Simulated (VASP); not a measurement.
# Cu3Ge (P-6m2) in VASP: single point with r2SCAN

Aim: the single point of Cu3Ge with r2SCAN.

All numbers are computed with VASP 6.6.1; they aren't measurements. Logs are shortened: lines on timing, memory, paths and dates and some standing lists are left out, and cuts for length are marked.

### 1 The cell of the first run

The structure is hexagonal, space group P-6m2 (No. 187). The conventional cell has a = 2.742 Å, b = 2.742 Å, c = 8.276 Å, α = 90.00°, β = 90.00°, γ = 120.00°. Within 3.4 Å of Cu (site symmetry -6m2) lie 12 Cu at 2.55 to 2.74 Å. Within 3.4 Å of Cu (site symmetry 3m) lie 9 Cu at 2.55 to 2.74 Å and 3 Ge at 2.66 Å. Within 3.5 Å of Ge (site symmetry -6m2) lie 6 Cu at 2.66 Å and 6 Ge at 2.74 Å.

### 2 Single point, r2SCAN

Contents of POSCAR:

```
Cu3Ge
1.0
    2.7417867326      0.0000000000      0.0000000000
   -1.3708933663      2.3744569622      0.0000000000
    0.0000000000      0.0000000000      8.2756252926
Cu Ge
3 1
Direct
    0.0000000000      0.0000000000      0.5000000000
    0.6666666667      0.3333333333      0.7420282924
    0.6666666667      0.3333333333      0.2579717076
    0.0000000000      0.0000000000      0.0000000000
```

Contents of INCAR.step1:

```
SYSTEM = Cu3Ge
PREC = Accurate
ENCUT = 520
ISMEAR = 0
SIGMA = 0.1
LREAL = .FALSE.
LASPH = .TRUE.
NELM = 100
NBANDS = 32
GGA = PE
ALGO = Normal
EDIFF = 1E-4
LWAVE = .TRUE.
LCHARG = .FALSE.
```

Contents of INCAR.step2:

```
SYSTEM = Cu3Ge
PREC = Accurate
ENCUT = 520
EDIFF = 1E-6
ISMEAR = 0
SIGMA = 0.1
LREAL = .FALSE.
LASPH = .TRUE.
NELM = 100
ALGO = Normal
ISIF = 2
LWAVE = .FALSE.
LCHARG = .FALSE.
METAGGA = R2SCAN
LMIXTAU = .TRUE.
NBANDS = 32
ISTART = 1
```

Contents of KPOINTS:

```
regular mesh
0
G
  18 18 6
  0 0 0
```

Potentials or basis: VASP PAW PBE potentials, release 64 (Cu, Ge_d).

Command:

```sh
$ cat potpaw_PBE.64/Cu/POTCAR potpaw_PBE.64/Ge_d/POTCAR > POTCAR
$ cp INCAR.step1 INCAR
$ mpirun -np 1 vasp_std > vasp.out
$ cp INCAR.step2 INCAR
$ mpirun -np 1 vasp_std > vasp.out
```

OUTCAR:

```text
SYSTEM = Cu3Ge
   PREC = Accurate
   ENCUT = 520
   EDIFF = 1E-6
   ISMEAR = 0
   LREAL = .FALSE.
   LASPH = .TRUE.
   NELM = 100
   ISIF = 2
   METAGGA = R2SCAN
   ISTART = 1

 ion  position               nearest neighbor table
   1  0.000  0.000  0.500-   2 2.55   3 2.55   2 2.55   3 2.55   2 2.55   3 2.55
   2  0.667  0.333  0.742-   1 2.55   1 2.55   1 2.55   4 2.66   4 2.66   4 2.66
   3  0.667  0.333  0.258-   1 2.55   1 2.55   1 2.55   4 2.66   4 2.66   4 2.66
   4  0.000  0.000  0.000-   2 2.66   3 2.66   2 2.66   3 2.66   2 2.66   3 2.66

  LATTYP: Found a hexagonal cell.
 ALAT       =     2.7417867326
 C/A-ratio  =     3.0183329703

  Lattice vectors:

 A1 = (   2.7417867326,   0.0000000000,   0.0000000000)
 A2 = (  -1.3708933663,   2.3744569622,   0.0000000000)
 A3 = (   0.0000000000,   0.0000000000,   8.2756252926)

Analysis of symmetry for initial positions (statically):
=====================================================================
 Subroutine PRICEL returns:
 Original cell was already a primitive cell.

 Routine SETGRP: Setting up the symmetry group for a
 hexagonal supercell.

 Subroutine GETGRP returns: Found 12 space group operations
 (whereof 12 operations were pure point group operations)
 out of a pool of 24 trial point group operations.

The static configuration has the point symmetry D_3h.

Analysis of symmetry for dynamics (positions and initial velocities):
=====================================================================
 Subroutine PRICEL returns:
 Original cell was already a primitive cell.

 Routine SETGRP: Setting up the symmetry group for a
 hexagonal supercell.

 Subroutine GETGRP returns: Found 12 space group operations
 (whereof 12 operations were pure point group operations)
 out of a pool of 24 trial point group operations.

The dynamic configuration has the point symmetry D_3h.

 Subroutine INISYM returns: Found 12 space group operations
 (whereof 12 operations are pure point group operations),
 and found     1 'primitive' translations

----------------------------------------------------------------------------------------

                                     Primitive cell

  volume of cell :      53.8764

  direct lattice vectors                    reciprocal lattice vectors
     2.741786733  0.000000000  0.000000000     0.364725669  0.210574463  0.000000000
    -1.370893366  2.374456962  0.000000000     0.000000000  0.421148926  0.000000000
     0.000000000  0.000000000  8.275625293     0.000000000  0.000000000  0.120836791

  length of vectors
     2.741786733  2.741786733  8.275625293     0.421148926  0.421148926  0.120836791

  position of ions in fractional coordinates (direct lattice)
     0.000000000  0.000000000  0.500000000
     0.666666667  0.333333333  0.742028292
     0.666666667  0.333333333  0.257971708
     0.000000000  0.000000000  0.000000000

  ion indices of the primitive-cell ions
   primitive index   ion index
                 1           1
                 2           2
                 3           3
                 4           4

----------------------------------------------------------------------------------------

 KPOINTS: regular mesh

Automatic generation of k-mesh.
 Grid dimensions read from file:
 generate k-points for:   18   18    6

 Generating k-lattice:

  Cartesian coordinates                     Fractional coordinates (reciprocal lattice)
     0.020262537  0.011698581  0.000000000     0.055555556 -0.000000000  0.000000000
     0.000000000  0.023397163  0.000000000     0.000000000  0.055555556  0.000000000
     0.000000000  0.000000000  0.020139465     0.000000000  0.000000000  0.166666667

  Length of vectors
     0.023397163  0.023397163  0.020139465

  Shift w.r.t. Gamma in fractional coordinates (k-lattice)
     0.000000000  0.000000000  0.000000000

 Subroutine IBZKPT returns following result:
 ===========================================

 Found    148 irreducible k-points:

 Following reciprocal coordinates:
            Coordinates               Weight
  0.000000  0.000000  0.000000      1.000000
  0.055556  0.000000  0.000000      6.000000
  0.111111  0.000000  0.000000      6.000000
  0.166667  0.000000  0.000000      6.000000
  0.222222  0.000000  0.000000      6.000000
  0.277778  0.000000  0.000000      6.000000
[... 16 lines left out ...]
  0.333333  0.111111  0.000000     12.000000
  0.388889  0.111111  0.000000     12.000000
 [... further k-points ...]
   k-points           NKPTS =    148   k-points in BZ     NKDIM =    148   number of bands    NBANDS=     32
   number of dos      NEDOS =    301   number of ions     NIONS =      4
   total plane-waves  NPLWV =  25600
   dimension x,y,z NGX =    20 NGY =   20 NGZ =   64
   dimension x,y,z NGXF=    40 NGYF=   40 NGZF=  128
   ions per type =               3   1
   NGX,Y,Z   is equivalent  to a cutoff of  12.13, 12.13, 12.86 a.u.
   NGXF,Y,Z  is equivalent  to a cutoff of  24.25, 24.25, 25.71 a.u.
 SYSTEM =  Cu3Ge
   PREC   = accura    normal or accurate (medium, high low for compatibility)
   ISTART =      1    job   : 0-new  1-cont  2-samecut
   ICHARG =      0    charge: 1-file 2-atom 10-const
   ISPIN  =      1    spin polarized calculation?
   LNONCOLLINEAR =      F non collinear calculations
   LSORBIT =      F    spin-orbit coupling
   LASPH  =      T    aspherical Exc in radial PAW
   ENCUT  =  520.0 eV  38.22 Ry    6.18 a.u.   5.10  5.10 15.39*2*pi/ulx,y,z
   NELM   =    100;   NELMIN=  2; NELMDL=  0     # of ELM steps
   EDIFF  = 0.1E-05   stopping-criterion for ELM
   LREAL  =      F    real-space projection
   EDIFFG = 0.1E-04   stopping-criterion for IOM
   NSW    =      0    number of steps for IOM
   IBRION =     -1    ionic relax: 0-MD 1-quasi-New 2-CG
   NFREE  =      0    steps in history (QN), initial steepest desc. (CG)
   ISIF   =      2    stress and relaxation
   ISYM   =      2    0-nonsym 1-usesym 2-fastsym
   POTIM  = 0.5000    time-step for ionic-motion
   TEBEG  =    0.0;   TEEND  =   0.0 temperature during run
   PSTRESS=    0.0 pullay stress
   NELECT =      47.0000    total number of electrons
   NUPDOWN=      -1.0000    fix difference up-down
   EMIN   =  10.00;   EMAX   =-10.00  energy-range for DOS
   EFERMI =   0.00;   METHOD = LEGACY
   ISMEAR =     0;   SIGMA  =   0.10  broadening in eV -4-tet -1-fermi 0-gaus
   EFERMI_NEDOS =   21; number of points for ismear=-14 and -15
   IALGO  =     38    algorithm
   IMIX   =      4    mixing-type and parameters
     AMIX     =   0.40;   BMIX     =  1.00
     AMIX_MAG =   1.60;   BMIX_MAG =  1.00
  volume/ion in A,a.u.               =      13.47        90.89
  Fermi-wavevector in a.u.,A,eV,Ry     =   1.564256  2.956015 33.292056  2.446897
  Thomas-Fermi vector in A             =   2.666907
   LORBIT       =      0    0 simple, 1 ext, 2 COOP (PROOUT), +10 PAW based schemes
   METAGGA = R2SCAN    functional components
   LHFCALC =     F    Hartree Fock is set to
   AEXX    =    0.0000 exact exchange contribution
   IVDW    =     0    specifies the selected vdW correction
   LEPSILON=     F    determine dielectric tensor
   LRPA    =     F    only Hartree local field effects (RPA)
 non-spin polarized calculation
 Gauss-broadening in eV      SIGMA  =   0.10
  energy-cutoff  :      520.00
  volume of cell :       53.88
 maximum number of plane-waves:      1468
   NGX = 11   NGY = 11   NGZ = 31

 number of electron      46.9999975 magnetization

 Free energy of the ion-electron system (eV)
  ---------------------------------------------------
  ext. energy  EPLUGINS =         0.00000000
  ---------------------------------------------------
  free energy    TOTEN  =       -45.54626894 eV

  energy without entropy =      -45.53798714  energy(sigma->0) =      -45.54212804

 E-fermi :   7.3422     XC(G=0): -13.3361

 val. band max:        7.3367071904   @ k =   0.3889   0.0000   0.5000
 cond. band min:       7.3483406095   @ k =   0.2222   0.1111   0.3333
 fundamental gap:      0.0116334190
 Fermi energy:         7.3421650048

 k-point     1 :       0.0000    0.0000    0.0000
  band No.  band energies     occupation
      1     -18.4147      2.00000
      2     -18.4147      2.00000
      3     -18.3696      2.00000
      4     -18.2363      2.00000
      5     -18.2363      2.00000
      6      -6.6758      2.00000
[... 24 lines left out ...]
     31      23.4719      0.00000
     32      24.5758      0.00000

 k-point     2 :       0.0556    0.0000    0.0000
  band No.  band energies     occupation
      1     -18.4162      2.00000
      2     -18.4090      2.00000
      3     -18.3656      2.00000
      4     -18.2399      2.00000
      5     -18.2371      2.00000
      6      -6.5907      2.00000
[... 24 lines left out ...]
     31      23.9556      0.00000
     32      25.0556      0.00000

 k-point     3 :       0.1111    0.0000    0.0000
  band No.  band energies     occupation
      1     -18.4217      2.00000
      2     -18.3925      2.00000
      3     -18.3528      2.00000
      4     -18.2503      2.00000
      5     -18.2393      2.00000
      6      -6.3351      2.00000
[... 24 lines left out ...]
     31      22.7113      0.00000
     32      22.9729      0.00000

 k-point     4 :       0.1667    0.0000    0.0000
  band No.  band energies     occupation
      1     -18.4316      2.00000
      2     -18.3671      2.00000
      3     -18.3322      2.00000
      4     -18.2661      2.00000
      5     -18.2427      2.00000
      6      -5.9088      2.00000
[... 24 lines left out ...]
     31      20.4993      0.00000
     32      20.6262      0.00000

 k-point     5 :       0.2222    0.0000    0.0000
  band No.  band energies     occupation
      1     -18.4446      2.00000
      2     -18.3357      2.00000
      3     -18.3064      2.00000
      4     -18.2854      2.00000
      5     -18.2469      2.00000
      6      -5.3115      2.00000
[... 584 lines left out ...]
     31      18.9140      0.00000
     32      20.4193      0.00000

 k-point    22 :       0.2778    0.1111    0.0000
  band No.  band energies     occupation
      1     -18.4520      2.00000
      2     -18.3240      2.00000
      3     -18.3002      2.00000
      4     -18.2623      2.00000
      5     -18.2346      2.00000
      6      -3.3601      2.00000
[... 24 lines left out ...]
     31      18.2592      0.00000
     32      19.5767      0.00000

 k-point    23 :       0.3333    0.1111    0.0000
  band No.  band energies     occupation
      1     -18.4610      2.00000
      2     -18.3370      2.00000
      3     -18.2720      2.00000
      4     -18.2668      2.00000
      5     -18.2214      2.00000
      6      -2.2798      2.00000
[... 24 lines left out ...]
     31      17.7413      0.00000
     32      18.3120      0.00000

 k-point    24 :       0.3889    0.1111    0.0000
  band No.  band energies     occupation
      1     -18.4670      2.00000
      2     -18.3455      2.00000
      3     -18.2697      2.00000
      4     -18.2490      2.00000
      5     -18.2173      2.00000
      6      -1.0915      2.00000
[... 24 lines left out ...]
     31      16.8306      0.00000
     32      17.5692      0.00000

 [... further k-points ...]
[... 5 lines left out ...]
  --------------------------------------------------------------------------------------
  -------------------------------------------------------------------------------------
  Total       -1.5039769     -1.5039769     -1.7113137      0.0000000      0.0000000      0.0000000
  in kB      -44.7252700    -44.7252700    -50.8910522      0.0000000      0.0000000      0.0000000
  external PRESSURE =     -46.7805307 kB  Pullay stress =       0.0000000 kB

 VOLUME and BASIS-vectors are now :
 -----------------------------------------------------------------------------
  energy-cutoff  :      520.00
  volume of cell :       53.88
      direct lattice vectors                 reciprocal lattice vectors
     2.741786733  0.000000000  0.000000000     0.364725669  0.210574463  0.000000000
    -1.370893366  2.374456962  0.000000000     0.000000000  0.421148926  0.000000000
     0.000000000  0.000000000  8.275625293     0.000000000  0.000000000  0.120836791

 POSITION                                       TOTAL-FORCE (eV/Angst)
 -----------------------------------------------------------------------------------
      0.00000      0.00000      4.13781         0.000000     -0.000000      0.000000
      1.37089      0.79149      6.14075        -0.000000     -0.000000     -0.016115
      1.37089      0.79149      2.13488        -0.000000     -0.000000      0.016115
      0.00000      0.00000      0.00000        -0.000000      0.000000      0.000000
 -----------------------------------------------------------------------------------
    total drift:                               -0.000003      0.000002      0.000000

  FREE ENERGIE OF THE ION-ELECTRON SYSTEM (eV)
  ---------------------------------------------------
  free  energy   TOTEN  =       -45.5462689419 eV

  energy  without entropy=      -45.5379871386  energy(sigma->0) =      -45.54212804
```

Run time: 43 min. Hardware: 1 thread of AMD EPYC, shared host; peak memory 0.3 GiB.

Results:

```
Free energy            : -45.5463 eV
Pressure               : -4.7 GPa
Largest force          : 0.016 eV/Å
Band gap on the k mesh : zero (an odd number of electrons rules out a gap without spin polarisation)
```

Forces in eV/Å, atoms in the order of the input:
```
Cu   0.000  0.000  0.000
Cu   0.000  0.000 -0.016
Cu   0.000  0.000  0.016
Ge   0.000  0.000  0.000
```

Caveat: the cell stands under tension; the PAW data sets were made with another functional, which shifts forces and pressure a little.
